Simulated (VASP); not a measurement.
# LiHf4Si4O16 (a cell with a defect) in VASP: further runs

The runs below take LiHf4Si4O16 (a cell with a defect) through single point, with PBE.

All numbers are computed with VASP 6.6.1; they aren't measurements. Logs are shortened: lines on timing, memory, paths and dates and some standing lists are left out, and cuts for length are marked.

## 1. The cell of the first run

The cell holds a defect, 25 atoms: a = 6.647 Å, b = 6.647 Å, c = 6.015 Å, α = 90.00°, β = 90.00°, γ = 90.00°.

## 2. Single point, PBE

INCAR reads:

```
SYSTEM = LiHf4Si4O16
  ALGO = Normal
  EDIFF = 1E-6
  ENCUT = 520
  GGA = PE
  ISIF = 2
  ISMEAR = -1
  LASPH = .TRUE.
  LCHARG = .FALSE.
  LREAL = Auto
  LWAVE = .FALSE.
  NBANDS = 96
  NELECT = 154.0
  NELM = 100
  PREC = Accurate
  SIGMA = 0.01
```

KPOINTS reads:

```
k-points
0
G
  1 1 1
  0 0 0
```

POSCAR reads:

```
LiHf4Si4O16
1.0
    6.6465279200      0.0000000000      0.0000000000
    0.0000000000      6.6465279200      0.0000000000
    0.0000000000      0.0000000000      6.0147349600
Hf Si O Li
4 4 16 1
Direct
    0.0071897163     -0.0090190389     -0.0075459931
    0.4982620818      0.4997253184      0.5076796298
    0.0137735724      0.5165381419      0.2579641358
    0.5002774826     -0.0000470472      0.7503343022
   -0.0044627322      0.4932636242      0.7541994326
    0.4914446365     -0.0141720185      0.2521076712
   -0.0018942609      0.0082194483      0.5010860300
    0.4993883998      0.5067880257      0.0012478089
    0.0092268253      0.8179356696      0.3313965053
    0.5097982819      0.3103872948      0.8381905607
    0.1873726797      0.4852101922      0.5837636536
    0.6854852221     -0.0143908871      0.0821112314
    0.3083641952     -0.0032483647      0.0763976424
    0.8100031419      0.5053298923      0.5784976266
   -0.0187144859      0.1942832709      0.3247964126
    0.4927911415      0.6901395887      0.8255137574
    0.3129786675      0.4990975645      0.1753797660
    0.8108887584     -0.0050088800      0.6747466865
    0.0083956598      0.6857335329      0.9219761407
    0.5144842169      0.1869306657      0.4088956870
   -0.0200613022      0.3087989185      0.9320635438
    0.4856602815      0.8075148092      0.4324252614
    0.1888202379      0.0184297934      0.6708620025
    0.6889605101      0.5124086213      0.1761713997
    0.7323894558      0.2416459135      0.1870704809
```

Potentials or basis: VASP PAW PBE potentials, release 64 (Hf_pv, Si, O, Li_sv).

Started as:

```sh
cat potpaw_PBE.64/Hf_pv/POTCAR potpaw_PBE.64/Si/POTCAR potpaw_PBE.64/O/POTCAR potpaw_PBE.64/Li_sv/POTCAR > POTCAR
mpirun -np 1 vasp_gam > vasp.out
```

OUTCAR:

```text
SYSTEM = LiHf4Si4O16
   EDIFF = 1E-6
   ENCUT = 520
   GGA = PE
   ISIF = 2
   ISMEAR = -1
   LASPH = .TRUE.
   LREAL = Auto
   NELECT = 154.0
   NELM = 100
   PREC = Accurate

 ion  position               nearest neighbor table
   1  0.007  0.991  0.992-  13 2.06  19 2.07  21 2.15  12 2.21  23 2.29  18 2.31   9 2.34  15 2.42
                            25 2.74   7 2.96   7 3.06   3 3.53   4 3.59   4 3.67   3 3.84
   2  0.498  0.500  0.508-  22 2.10  14 2.12  11 2.12  20 2.16  16 2.29  17 2.35  10 2.35  24 2.36
                             8 2.97  25 3.01   8 3.05   3 3.55   4 3.63   4 3.63   3 3.74
   3  0.014  0.517  0.258-   9 2.05  17 2.05  15 2.19  24 2.21  11 2.28  19 2.31  14 2.36  21 2.41
                            25 2.65   5 2.99   5 3.04   1 3.53   2 3.55   2 3.74   1 3.84
   4  0.500  1.000  0.750-  16 2.11  18 2.11  23 2.13  10 2.13  22 2.30  13 2.34  12 2.35  20 2.40
                             6 3.00   6 3.02   1 3.59   2 3.63   2 3.63   1 3.67
   5  0.996  0.493  0.754-  14 1.63  21 1.63  19 1.63  11 1.64   3 2.99   3 3.04
   6  0.491  0.986  0.252-  22 1.61  13 1.61  20 1.64  12 1.65  25 2.37   4 3.00   4 3.02
   7  0.998  0.008  0.501-   9 1.63  18 1.63  23 1.63  15 1.63   1 2.96   1 3.06
   8  0.499  0.507  0.001-  16 1.61  17 1.62  10 1.63  24 1.64  25 2.60   2 2.97   2 3.05
   9  0.009  0.818  0.331-   7 1.63   3 2.05   1 2.34
  10  0.510  0.310  0.838-   8 1.63   4 2.13   2 2.35
  11  0.187  0.485  0.584-   5 1.64   2 2.12   3 2.28
  12  0.685  0.986  0.082-   6 1.65  25 1.84   1 2.21   4 2.35
  13  0.308  0.997  0.076-   6 1.61   1 2.06   4 2.34
  14  0.810  0.505  0.578-   5 1.63   2 2.12   3 2.36
  15  0.981  0.194  0.325-   7 1.63  25 1.88   3 2.19   1 2.42
  16  0.493  0.690  0.826-   8 1.61   4 2.11   2 2.29
  17  0.313  0.499  0.175-   8 1.62   3 2.05   2 2.35
  18  0.811  0.995  0.675-   7 1.63   4 2.11   1 2.31
  19  0.008  0.686  0.922-   5 1.63   1 2.07   3 2.31
  20  0.514  0.187  0.409-   6 1.64  25 2.00   2 2.16   4 2.40
  21  0.980  0.309  0.932-   5 1.63   1 2.15   3 2.41
  22  0.486  0.808  0.432-   6 1.61   2 2.10   4 2.30
  23  0.189  0.018  0.671-   7 1.63   4 2.13   1 2.29
  24  0.689  0.512  0.176-   8 1.64  25 1.82   3 2.21   2 2.36
  25  0.732  0.242  0.187-  24 1.82  12 1.84  15 1.88  20 2.00   6 2.37   8 2.60   3 2.65   1 2.74
                             2 3.01

  LATTYP: Found a simple tetragonal cell.
 ALAT       =     6.6465279200
 C/A-ratio  =     0.9049439094

  Lattice vectors:

 A1 = (   6.6465279200,   0.0000000000,   0.0000000000)
 A2 = (   0.0000000000,   6.6465279200,   0.0000000000)
 A3 = (   0.0000000000,   0.0000000000,   6.0147349600)

Analysis of symmetry for initial positions (statically):
=====================================================================
 Subroutine PRICEL returns:
 Original cell was already a primitive cell.

 Routine SETGRP: Setting up the symmetry group for a
 simple tetragonal supercell.

[... 151 lines left out ...]
   NELECT =     154.0000    total number of electrons
   NUPDOWN=      -1.0000    fix difference up-down
   EMIN   =  10.00;   EMAX   =-10.00  energy-range for DOS
   EFERMI =   0.00;   METHOD = LEGACY
   ISMEAR =    -1;   SIGMA  =   0.01  broadening in eV -4-tet -1-fermi 0-gaus
   EFERMI_NEDOS =   21; number of points for ismear=-14 and -15
   IALGO  =     38    algorithm
   IMIX   =      4    mixing-type and parameters
     AMIX     =   0.40;   BMIX     =  1.00
     AMIX_MAG =   1.60;   BMIX_MAG =  1.00
  volume/ion in A,a.u.               =      10.63        71.72
  Fermi-wavevector in a.u.,A,eV,Ry     =   1.364938  2.579359 25.348423  1.863057
  Thomas-Fermi vector in A             =   2.491210
   LORBIT       =      0    0 simple, 1 ext, 2 COOP (PROOUT), +10 PAW based schemes
   GGA     = PE    functional components
   LHFCALC =     F    Hartree Fock is set to
   AEXX    =    0.0000 exact exchange contribution
   IVDW    =     0    specifies the selected vdW correction
   LEPSILON=     F    determine dielectric tensor
   LRPA    =     F    only Hartree local field effects (RPA)
 non-spin polarized calculation
  energy-cutoff  :      520.00
  volume of cell :      265.71
 maximum number of plane-waves:      3592
 NGX is ok and might be reduce to    50
   NGX = 25   NGY = 25   NGZ = 23

 number of electron     153.9999997 magnetization

 Free energy of the ion-electron system (eV)
  ---------------------------------------------------
  ext. energy  EPLUGINS =         0.00000000
  ---------------------------------------------------
  free energy    TOTEN  =      -223.17887845 eV

  energy without entropy =     -223.17887845  energy(sigma->0) =     -223.17887845

 E-fermi :   3.5364     XC(G=0): -10.9974

 val. band max:        3.2894947528   @ k =   0.0000   0.0000   0.0000
 cond. band min:       8.8294142902   @ k =   0.0000   0.0000   0.0000
 fundamental gap:      5.5399195374
 Fermi energy:         3.5364241230

 k-point     1 :       0.0000    0.0000    0.0000
  band No.  band energies     occupation
      1     -39.3693      2.00000
      2     -26.3786      2.00000
      3     -26.3682      2.00000
      4     -26.3551      2.00000
      5     -26.3280      2.00000
      6     -26.3254      2.00000
[... 81 lines left out ...]
     88       9.6860      0.00000
     89       9.7105      0.00000
 [bands above 89 left out]

------------------------ aborting loop because EDIFF is reached ----------------------------------------

  FORCE on cell =-STRESS in cart. coord.  units (eV):
  Direction    XX          YY          ZZ          XY          YZ          ZX
  --------------------------------------------------------------------------------------
  -------------------------------------------------------------------------------------
  Total      -11.3248777     -9.2788598     -0.2982854      0.3329017     -0.0092928      0.3698779
  in kB      -68.2869854    -55.9498637     -1.7986077      2.0073376     -0.0560341      2.2302978
  external PRESSURE =     -42.0118190 kB  Pullay stress =       0.0000000 kB

 VOLUME and BASIS-vectors are now :
 -----------------------------------------------------------------------------
  energy-cutoff  :      520.00
  volume of cell :      265.71
      direct lattice vectors                 reciprocal lattice vectors
     6.646527920  0.000000000  0.000000000     0.150454495  0.000000000  0.000000000
     0.000000000  6.646527920  0.000000000     0.000000000  0.150454495  0.000000000
     0.000000000  0.000000000  6.014734960     0.000000000  0.000000000  0.166258365

 POSITION                                       TOTAL-FORCE (eV/Angst)
 -----------------------------------------------------------------------------------
      0.04779      6.58658      5.96935         0.036659     -0.035196     -0.017736
      3.31171      3.32144      3.05356        -0.004589      0.040668      0.007699
      0.09155      3.43319      1.55159         0.047791      0.049040      0.006015
      3.32511      6.64622      4.51306        -0.004526     -0.027259      0.006533
      6.61687      3.27849      4.53631         0.009297      0.011834     -0.002393
      3.26640      6.55233      1.51636        -0.011841     -0.010939     -0.006376
[... 17 lines left out ...]
      4.57920      3.40574      1.05962         0.107335      0.022890      0.104418
      4.86785      1.60611      1.12518         0.013724      0.008153     -0.008777
 -----------------------------------------------------------------------------------
    total drift:                                0.002706     -0.008008     -0.000429

  FREE ENERGIE OF THE ION-ELECTRON SYSTEM (eV)
  ---------------------------------------------------
  free  energy   TOTEN  =      -223.1788784527 eV

  energy  without entropy=     -223.1788784527  energy(sigma->0) =     -223.17887845
```

Run time: 67 s. Hardware: 1 thread of Intel Xeon Platinum 8259CL at 2.50GHz (Skylake/Cascade Lake), shared host; peak memory 0.33 GiB.

What came out:

- Free energy: -223.1789 eV
- Largest force: 0.206 eV/Å

Forces on the atoms (eV/Å):
```
Hf   0.037 -0.035 -0.018
Hf  -0.005  0.041  0.008
Hf   0.048  0.049  0.006
Hf  -0.005 -0.027  0.007
Si   0.009  0.012 -0.002
Si  -0.012 -0.011 -0.006
Si   0.006 -0.008  0.000
Si  -0.003  0.004 -0.002
O    0.005 -0.166 -0.119
O   -0.004 -0.140 -0.116
O    0.138  0.013 -0.128
O    0.107 -0.017 -0.118
O   -0.159 -0.002 -0.119
O   -0.147 -0.004 -0.113
O    0.025  0.121 -0.087
O    0.003  0.140 -0.125
O   -0.164  0.011  0.125
O   -0.140  0.002  0.117
O    0.002  0.150  0.121
O   -0.008  0.136  0.112
O    0.007 -0.141  0.104
O    0.005 -0.145  0.131
O    0.132 -0.015  0.127
O    0.107  0.023  0.104
Li   0.014  0.008 -0.009
```

Levels at points of the mesh, in eV from the Fermi level:
| k point | band 75 | band 76 | band 77 | band 78 | band 79 | band 80 |
| --- | --- | --- | --- | --- | --- | --- |
| (0.00, 0.00, 0.00) | -0.81 | -0.79 | -0.25 | 5.29 | 5.39 | 5.56 |

Caveat: the k points lie up to 1.04 Å⁻¹ apart; the cell carries a net charge on a neutralising background, which shifts energy and pressure; the cell is charged against a uniform background, so pressure and absolute levels hang on convention; the cutoff is under 1.25 times the usual one of these potentials, so pressure, stress and relaxed cells hold a basis-set (Pulay) error; spin-orbit coupling is left out, which moves the levels of the heavy elements.

## 3. Single point, PBE

INCAR reads:

```
SYSTEM = LiHf4Si4O16
PREC = Accurate ; ENCUT = 520
EDIFF = 1E-6 ; ISMEAR = -1
SIGMA = 0.01 ; LREAL = Auto
LASPH = .True. ; NELM = 100
ALGO = Normal ; ISIF = 2
LWAVE = .False. ; LCHARG = .True.
GGA = PE ; LELF = .True.
LVHAR = .True. ; NBANDS = 96
NELECT = 154.0
```

KPOINTS reads:

```
Automatic mesh
0
Gamma
  1 1 1
  0 0 0
```

POSCAR reads:

```
LiHf4Si4O16
1.0
    6.6465279200      0.0000000000      0.0000000000
    0.0000000000      6.6465279200      0.0000000000
    0.0000000000      0.0000000000      6.0147349600
Hf Si O Li
4 4 16 1
Direct
   -0.0005245597     -0.0000242146     -0.0012948065
    0.4849915370      0.5168589090      0.4924583458
    0.0014678396      0.5001246192      0.2410380298
    0.4933101287     -0.0078189497      0.7566316955
   -0.0009353939      0.5059253165      0.7480617865
    0.5010192149      0.0078602085      0.2479206916
    0.0091191813     -0.0144211791      0.4972006061
    0.5037244871      0.4939324735     -0.0045530027
    0.0136073873      0.8071755323      0.3170943008
    0.5168089890      0.3093354095      0.8177252491
    0.1857729017      0.4994427467      0.5741663334
    0.6887559237     -0.0039315389      0.0747609773
    0.3105720840      0.0171263637      0.0781658541
    0.8097869166      0.5102557026      0.5729577200
   -0.0134172575      0.1863605263      0.3394468097
    0.4922078821      0.6864268133      0.8274808444
    0.3119174705      0.4872485822      0.1658923257
    0.8143364260     -0.0123219180      0.6661765275
    0.0046481661      0.6901770797      0.9228887088
    0.5160898870      0.1942498806      0.4241294354
   -0.0090413308      0.3104887705      0.9124443617
    0.4913536058      0.8178621007      0.4180045690
    0.1916890056     -0.0041098648      0.6732284197
    0.6894331367      0.5041822339      0.1710084761
    0.7677035825      0.2402064897      0.5497247865
```

Potentials or basis: VASP PAW PBE potentials, release 64 (Hf_pv, Si, O, Li_sv).

Started as:

```sh
cat potpaw_PBE.64/Hf_pv/POTCAR potpaw_PBE.64/Si/POTCAR potpaw_PBE.64/O/POTCAR potpaw_PBE.64/Li_sv/POTCAR > POTCAR
mpirun -np 1 vasp_gam > vasp.out
```

OUTCAR:

```text
SYSTEM = LiHf4Si4O16
   PREC = Accurate
   ENCUT = 520
   EDIFF = 1E-6
   ISMEAR = -1
   LREAL = Auto
   LASPH = .True.
   NELM = 100
   ISIF = 2
   GGA = PE
   NELECT = 154.0

 ion  position               nearest neighbor table
   1  0.999  1.000  0.999-  19 2.11  12 2.12  13 2.13  21 2.13   9 2.31  23 2.34  18 2.35  15 2.40
                             7 3.00   7 3.02   4 3.59   3 3.63   3 3.63   4 3.67
   2  0.485  0.517  0.492-  22 2.05  11 2.05  20 2.19  14 2.21  17 2.28  16 2.31  24 2.36  10 2.40
[... 340 lines left out ...]
  Total      -10.9367228     -9.2411256      0.0144232     -0.3842977      0.0748588      0.3364292
  in kB      -65.9464807    -55.7223333      0.0869695     -2.3172464      0.4513854      2.0286080
  external PRESSURE =     -40.5272815 kB  Pullay stress =       0.0000000 kB

 VOLUME and BASIS-vectors are now :
 -----------------------------------------------------------------------------
  energy-cutoff  :      520.00
  volume of cell :      265.71
      direct lattice vectors                 reciprocal lattice vectors
     6.646527920  0.000000000  0.000000000     0.150454495  0.000000000  0.000000000
     0.000000000  6.646527920  0.000000000     0.000000000  0.150454495  0.000000000
     0.000000000  0.000000000  6.014734960     0.000000000  0.000000000  0.166258365

 POSITION                                       TOTAL-FORCE (eV/Angst)
 -----------------------------------------------------------------------------------
      6.64304      6.64637      6.00695        -0.003842     -0.021350     -0.010673
      3.22351      3.43532      2.96201        -0.044061      0.041684     -0.007096
      0.00976      3.32409      1.44978         0.008145      0.040150     -0.007640
      3.27880      6.59456      4.55094        -0.030756     -0.034610      0.018144
      6.64031      3.36265      4.49939         0.010757      0.002546     -0.001571
      3.33004      0.05224      1.49118        -0.007474     -0.011161      0.000389
[... 17 lines left out ...]
      4.58234      3.35106      1.02857         0.149314     -0.003004      0.111360
      5.10256      1.59654      3.30645        -0.024631      0.014244      0.014115
 -----------------------------------------------------------------------------------
    total drift:                               -0.005966      0.001946     -0.008703

  FREE ENERGIE OF THE ION-ELECTRON SYSTEM (eV)
  ---------------------------------------------------
  free  energy   TOTEN  =      -223.1791713299 eV

  energy  without entropy=     -223.1791713299  energy(sigma->0) =     -223.17917133
```

stdout:

```text
POSCAR found type information on POSCAR HfSiO Li
 POSCAR found :  4 types and      25 ions
 scaLAPACK will be used
 LDA part: xc-table for (Slater+PW92), standard interpolation
 POSCAR, INCAR and KPOINTS ok, starting setup
 FFT: planning ... GRIDC
 FFT: planning ... GRID_SOFT
 FFT: planning ... GRID
 WAVECAR not read
 entering main loop
 the old and the new charge density differ
 old charge density:   155.00000 new  154.00000
    0.966E+01
```

Wall time 61 s (1 thread of Intel Xeon Platinum 8259CL at 2.50GHz (Skylake/Cascade Lake), shared host); peak memory 0.33 GiB.

Results:

* Free energy: -223.1792 eV
* Largest force: 0.202 eV/Å

Forces on the atoms (eV/Å):
```
Hf  -0.004 -0.021 -0.011
Hf  -0.044  0.042 -0.007
Hf   0.008  0.040 -0.008
Hf  -0.031 -0.035  0.018
Si   0.011  0.003 -0.002
Si  -0.007 -0.011  0.000
Si   0.010 -0.003  0.007
Si  -0.013  0.013  0.001
O   -0.005 -0.150 -0.131
O   -0.007 -0.143 -0.096
O    0.161  0.012 -0.121
O    0.141  0.002 -0.121
O   -0.136 -0.016 -0.129
O   -0.109  0.021 -0.100
O    0.023  0.126 -0.119
O   -0.002  0.150 -0.120
O   -0.139  0.012  0.125
O   -0.107 -0.013  0.120
O   -0.003  0.141  0.131
O   -0.028  0.121  0.081
O    0.006 -0.140  0.117
O   -0.007 -0.162  0.118
O    0.158  0.001  0.118
O    0.149 -0.003  0.111
Li  -0.025  0.014  0.014
```

Caveat: the k points lie up to 1.04 Å⁻¹ apart; the cell carries a net charge on a neutralising background, which shifts energy and pressure; the cell is charged against a uniform background, so pressure and absolute levels hang on convention; the cutoff is under 1.25 times the usual one of these potentials, so pressure, stress and relaxed cells hold a basis-set (Pulay) error; spin-orbit coupling is left out, which moves the levels of the heavy elements.

(Continued in part 2 of 2.)
